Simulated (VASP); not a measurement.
# TiRe (Amm2) in VASP: single point with PBEsol

Aim: the single point of TiRe with PBEsol.

All numbers are computed with VASP 6.6.1; they aren't measurements. Logs are shortened: lines on timing, memory, paths and dates and some standing lists are left out, and cuts for length are marked.

**1. The cell of the first run**

It takes space group Amm2 (No. 38, orthorhombic). Conventional cell: a = 3.118 Å, b = 4.410 Å, c = 4.410 Å, α = 90.00°, β = 90.00°, γ = 90.00°. Ti (site symmetry mm2) has 8 Re at 2.37 to 3.06 Å and 6 Ti at 3.12 Å within 3.2 Å. Re (site symmetry mm2) has 8 Ti at 2.37 to 3.06 Å and 6 Re at 3.12 Å within 3.2 Å.

**2. Single point, PBEsol (atom 1 (Ti) moved by (-0.300, -0.300) A along x and z)**

INCAR reads:

```
SYSTEM = TiRe
PREC = Accurate
ENCUT = 520
EDIFF = 1E-6
ISMEAR = 0
SIGMA = 0.15
LREAL = .FALSE.
LASPH = .TRUE.
NELM = 80
ALGO = Fast
ISIF = 2
LWAVE = .FALSE.
LCHARG = .FALSE.
GGA = PS
NBANDS = 16
```

KPOINTS reads:

```
Automatic mesh
0
G
  16 16 16
  0 0 0
```

POSCAR reads:

```
TiRe
1.0
    3.1180000000      0.0000000000      0.0000000000
    0.0000000000      3.1180000000      0.0000000000
    0.0000000000      0.0000000000      3.1180000000
Ti Re
1 1
Direct
    0.4037844772      0.5000000000      0.4037844772
    0.0000000000      0.0000000000      0.0000000000
```

Potentials or basis: VASP PAW PBE potentials, release 64 (Ti_sv, Re).

On the command line:

```bash
$ cat potpaw_PBE.64/Ti_sv/POTCAR potpaw_PBE.64/Re/POTCAR > POTCAR
$ mpirun -np 1 vasp_std > vasp.out
```

OUTCAR:

```text
SYSTEM = TiRe
   PREC = Accurate
   ENCUT = 520
   EDIFF = 1E-6
   ISMEAR = 0
   LREAL = .FALSE.
   LASPH = .TRUE.
   NELM = 80
   ISIF = 2
   GGA = PS

 ion  position               nearest neighbor table
   1  0.404  0.500  0.404-   2 2.37   2 2.37   2 2.73   2 2.73   2 2.73   2 2.73   2 3.06   2 3.06

   2  0.000  0.000  0.000-   1 2.37   1 2.37   1 2.73   1 2.73   1 2.73   1 2.73   1 3.06   1 3.06

  LATTYP: Found a simple cubic cell.
 ALAT       =     3.1180000000

  Lattice vectors:

 A1 = (   3.1180000000,   0.0000000000,   0.0000000000)
 A2 = (   0.0000000000,   3.1180000000,   0.0000000000)
 A3 = (   0.0000000000,   0.0000000000,   3.1180000000)

Analysis of symmetry for initial positions (statically):
=====================================================================
 Subroutine PRICEL returns:
 Original cell was already a primitive cell.

 Routine SETGRP: Setting up the symmetry group for a
 simple cubic supercell.

 Subroutine GETGRP returns: Found  4 space group operations
 (whereof  4 operations were pure point group operations)
 out of a pool of 48 trial point group operations.

The static configuration has the point symmetry C_2v.

Analysis of symmetry for dynamics (positions and initial velocities):
=====================================================================
 Subroutine PRICEL returns:
 Original cell was already a primitive cell.

 Routine SETGRP: Setting up the symmetry group for a
 simple cubic supercell.

 Subroutine GETGRP returns: Found  4 space group operations
 (whereof  4 operations were pure point group operations)
 out of a pool of 48 trial point group operations.

The dynamic configuration has the point symmetry C_2v.

 Subroutine INISYM returns: Found  4 space group operations
 (whereof  4 operations are pure point group operations),
 and found     1 'primitive' translations

----------------------------------------------------------------------------------------

                                     Primitive cell

  volume of cell :      30.3130

  direct lattice vectors                    reciprocal lattice vectors
     3.118000000  0.000000000  0.000000000     0.320718409  0.000000000  0.000000000
     0.000000000  3.118000000  0.000000000     0.000000000  0.320718409  0.000000000
     0.000000000  0.000000000  3.118000000     0.000000000  0.000000000  0.320718409

  length of vectors
     3.118000000  3.118000000  3.118000000     0.320718409  0.320718409  0.320718409

  position of ions in fractional coordinates (direct lattice)
     0.403784477  0.500000000  0.403784477
     0.000000000  0.000000000  0.000000000

  ion indices of the primitive-cell ions
   primitive index   ion index
                 1           1
                 2           2

----------------------------------------------------------------------------------------

 KPOINTS: Automatic mesh

Automatic generation of k-mesh.
 Grid dimensions read from file:
 generate k-points for:   16   16   16

 Generating k-lattice:

  Cartesian coordinates                     Fractional coordinates (reciprocal lattice)
     0.020044901  0.000000000  0.000000000     0.062500000  0.000000000  0.000000000
     0.000000000  0.020044901  0.000000000     0.000000000  0.062500000  0.000000000
     0.000000000  0.000000000  0.020044901     0.000000000  0.000000000  0.062500000

  Length of vectors
     0.020044901  0.020044901  0.020044901

  Shift w.r.t. Gamma in fractional coordinates (k-lattice)
     0.000000000  0.000000000  0.000000000

 Subroutine IBZKPT returns following result:
 ===========================================

 Found    657 irreducible k-points:

 Following reciprocal coordinates:
            Coordinates               Weight
  0.000000  0.000000  0.000000      1.000000
  0.062500  0.000000  0.000000      4.000000
  0.000000  0.062500  0.000000      2.000000
  0.125000  0.000000  0.000000      4.000000
  0.000000  0.125000  0.000000      2.000000
  0.187500  0.000000  0.000000      4.000000
[... 16 lines left out ...]
  0.062500  0.000000  0.125000      4.000000
 -0.125000  0.000000  0.062500      4.000000
 [... further k-points ...]
   k-points           NKPTS =    657   k-points in BZ     NKDIM =    657   number of bands    NBANDS=     16
   number of dos      NEDOS =    301   number of ions     NIONS =      2
   total plane-waves  NPLWV =  13824
   dimension x,y,z NGX =    24 NGY =   24 NGZ =   24
   dimension x,y,z NGXF=    48 NGYF=   48 NGZF=   48
   ions per type =               1   1
   NGX,Y,Z   is equivalent  to a cutoff of  12.80, 12.80, 12.80 a.u.
   NGXF,Y,Z  is equivalent  to a cutoff of  25.59, 25.59, 25.59 a.u.
 SYSTEM =  TiRe
   PREC   = accura    normal or accurate (medium, high low for compatibility)
   ISTART =      0    job   : 0-new  1-cont  2-samecut
   ICHARG =      2    charge: 1-file 2-atom 10-const
   ISPIN  =      1    spin polarized calculation?
   LNONCOLLINEAR =      F non collinear calculations
   LSORBIT =      F    spin-orbit coupling
   LASPH  =      T    aspherical Exc in radial PAW
   ENCUT  =  520.0 eV  38.22 Ry    6.18 a.u.   5.80  5.80  5.80*2*pi/ulx,y,z
   NELM   =     80;   NELMIN=  2; NELMDL= -5     # of ELM steps
   EDIFF  = 0.1E-05   stopping-criterion for ELM
   LREAL  =      F    real-space projection
   EDIFFG = 0.1E-04   stopping-criterion for IOM
   NSW    =      0    number of steps for IOM
   IBRION =     -1    ionic relax: 0-MD 1-quasi-New 2-CG
   NFREE  =      0    steps in history (QN), initial steepest desc. (CG)
   ISIF   =      2    stress and relaxation
   ISYM   =      2    0-nonsym 1-usesym 2-fastsym
   POTIM  = 0.5000    time-step for ionic-motion
   TEBEG  =    0.0;   TEEND  =   0.0 temperature during run
   PSTRESS=    0.0 pullay stress
   NELECT =      19.0000    total number of electrons
   NUPDOWN=      -1.0000    fix difference up-down
   EMIN   =  10.00;   EMAX   =-10.00  energy-range for DOS
   EFERMI =   0.00;   METHOD = LEGACY
   ISMEAR =     0;   SIGMA  =   0.15  broadening in eV -4-tet -1-fermi 0-gaus
   EFERMI_NEDOS =   21; number of points for ismear=-14 and -15
   IALGO  =     68    algorithm
   IMIX   =      4    mixing-type and parameters
     AMIX     =   0.40;   BMIX     =  1.00
     AMIX_MAG =   1.60;   BMIX_MAG =  1.00
  volume/ion in A,a.u.               =      15.16       102.28
  Fermi-wavevector in a.u.,A,eV,Ry     =   1.401038  2.647578 26.706978  1.962908
  Thomas-Fermi vector in A             =   2.523939
   LORBIT       =      0    0 simple, 1 ext, 2 COOP (PROOUT), +10 PAW based schemes
   GGA     = PS    functional components
   LHFCALC =     F    Hartree Fock is set to
   AEXX    =    0.0000 exact exchange contribution
   IVDW    =     0    specifies the selected vdW correction
   LEPSILON=     F    determine dielectric tensor
   LRPA    =     F    only Hartree local field effects (RPA)
 non-spin polarized calculation
 RMM-DIIS sequential band-by-band and
 Gauss-broadening in eV      SIGMA  =   0.15
  energy-cutoff  :      520.00
  volume of cell :       30.31
 maximum number of plane-waves:       840
   NGX = 11   NGY = 11   NGZ = 11

 number of electron      19.0000000 magnetization

 Free energy of the ion-electron system (eV)
  ---------------------------------------------------
  ext. energy  EPLUGINS =         0.00000000
  ---------------------------------------------------
  free energy    TOTEN  =       -21.68505161 eV

  energy without entropy =      -21.65736726  energy(sigma->0) =      -21.67120944

 E-fermi :   7.9783     XC(G=0): -12.9330

 val. band max:        7.9756602343   @ k =   0.5000   0.0625   0.0000
 cond. band min:       7.9784811576   @ k =   0.4375   0.3125   0.1250
 fundamental gap:      0.0028209233
 Fermi energy:         7.9782510473

 k-point     1 :       0.0000    0.0000    0.0000
  band No.  band energies     occupation
      1     -47.7542      2.00000
      2     -24.0702      2.00000
      3     -24.0620      2.00000
      4     -24.0440      2.00000
      5       0.4336      2.00000
      6       3.6215      2.00000
[... 8 lines left out ...]
     15      13.5469      0.00000
     16      17.6291      0.00000

 k-point     2 :       0.0625    0.0000    0.0000
  band No.  band energies     occupation
      1     -47.7533      2.00000
      2     -24.0765      2.00000
      3     -24.0640      2.00000
      4     -24.0441      2.00000
      5       0.5184      2.00000
      6       3.6608      2.00000
[... 8 lines left out ...]
     15      13.4208      0.00000
     16      17.9289      0.00000

 k-point     3 :       0.0000    0.0625    0.0000
  band No.  band energies     occupation
      1     -47.7533      2.00000
      2     -24.0703      2.00000
      3     -24.0614      2.00000
      4     -24.0526      2.00000
      5       0.5186      2.00000
      6       3.6893      2.00000
[... 8 lines left out ...]
     15      13.3684      0.00000
     16      17.2953      0.00000

 k-point     4 :       0.1250    0.0000    0.0000
  band No.  band energies     occupation
      1     -47.7507      2.00000
      2     -24.1001      2.00000
      3     -24.0635      2.00000
      4     -24.0442      2.00000
      5       0.7676      2.00000
      6       3.7688      2.00000
[... 8 lines left out ...]
     15      13.1595      0.00000
     16      17.4540      0.00000
[... 324 lines left out ...]
 k-point    22 :       0.0000    0.1250    0.0625
  band No.  band energies     occupation
      1     -47.7497      2.00000
      2     -24.0806      2.00000
      3     -24.0726      2.00000
      4     -24.0617      2.00000
      5       0.8497      2.00000
      6       3.9261      2.00000
[... 8 lines left out ...]
     15      12.8468      0.00000
     16      16.7617      0.00000

 k-point    23 :       0.0625    0.0000    0.1250
  band No.  band energies     occupation
      1     -47.7498      2.00000
      2     -24.1010      2.00000
      3     -24.0709      2.00000
      4     -24.0442      2.00000
      5       0.8461      2.00000
      6       3.8153      2.00000
[... 8 lines left out ...]
     15      12.6740      0.00000
     16      17.7047      0.00000

 k-point    24 :      -0.1250    0.0000    0.0625
  band No.  band energies     occupation
      1     -47.7499      2.00000
      2     -24.0987      2.00000
      3     -24.0721      2.00000
      4     -24.0440      2.00000
      5       0.8528      2.00000
      6       3.8021      2.00000
[... 8 lines left out ...]
     15      13.4950      0.00000
     16      17.4655      0.00000

 [... further k-points ...]

------------------------ aborting loop because EDIFF is reached ----------------------------------------

  FORCE on cell =-STRESS in cart. coord.  units (eV):
  Direction    XX          YY          ZZ          XY          YZ          ZX
  --------------------------------------------------------------------------------------
  -------------------------------------------------------------------------------------
  Total        0.6426091      1.9367851      0.6426091      0.0000000      0.0000000      0.8528563
  in kB       33.9648029    102.3678722     33.9648029      0.0000000      0.0000000     45.0773206
  external PRESSURE =      56.7658260 kB  Pullay stress =       0.0000000 kB

 VOLUME and BASIS-vectors are now :
 -----------------------------------------------------------------------------
  energy-cutoff  :      520.00
  volume of cell :       30.31
      direct lattice vectors                 reciprocal lattice vectors
     3.118000000  0.000000000  0.000000000     0.320718409  0.000000000  0.000000000
     0.000000000  3.118000000  0.000000000     0.000000000  0.320718409  0.000000000
     0.000000000  0.000000000  3.118000000     0.000000000  0.000000000  0.320718409

 POSITION                                       TOTAL-FORCE (eV/Angst)
 -----------------------------------------------------------------------------------
      1.25900      1.55900      1.25900         2.680989      0.000000      2.680989
      0.00000      0.00000      0.00000        -2.680989      0.000000     -2.680989
 -----------------------------------------------------------------------------------
    total drift:                                0.002832      0.000000      0.002833

  FREE ENERGIE OF THE ION-ELECTRON SYSTEM (eV)
  ---------------------------------------------------
  free  energy   TOTEN  =       -21.6850516116 eV

  energy  without entropy=      -21.6573672626  energy(sigma->0) =      -21.67120944
```

Wall time 4.1 min (1 thread of Intel Xeon 6975P-C (Granite Rapids), shared host); peak memory 0.44 GiB.

Results:

```
Free energy            : -21.6851 eV
Pressure               : 5.7 GPa
Largest force          : 3.791 eV/Å
Band gap on the k mesh : zero (an odd number of electrons rules out a gap without spin polarisation)
```

Forces on the atoms (eV/Å):
```
Ti   2.681  0.000  2.681
Re  -2.681  0.000 -2.681
```

Levels at points of the mesh, in eV from the Fermi level:
```csv
k point,band 6,band 7,band 8,band 9,band 10,band 11,band 12,band 13,band 14,band 15
"(0.00, 0.00, 0.00)",-4.36,-3.93,-0.60,0.33,0.46,1.93,3.10,3.88,4.11,5.57
"(0.50, 0.00, 0.00)",-3.25,-2.53,-1.10,-0.67,0.10,1.46,2.37,2.52,2.69,4.19
"(0.00, 0.50, 0.00)",-3.04,-2.61,-2.06,-0.44,0.13,2.24,2.63,2.91,3.55,3.91
"(0.50, 0.50, 0.00)",-4.15,-1.65,-1.64,1.11,1.39,2.73,3.00,3.31,3.73,4.73
"(0.50, 0.00, 0.50)",-4.33,-2.11,-2.00,1.04,1.64,2.59,2.65,4.00,4.76,5.47
"(0.50, 0.50, 0.50)",-2.52,-2.33,-0.67,-0.26,-0.22,3.01,3.03,3.76,3.76,6.82
```

Caveat: the cell differs from its parent crystal (atom 1 (Ti) moved by (-0.300, -0.300) A along x and z); the stress differs along the axes, from 3 to 10 GPa; the PAW data sets were made with another functional, which shifts forces and pressure a little; spin-orbit coupling is left out, which moves the levels of the heavy elements.
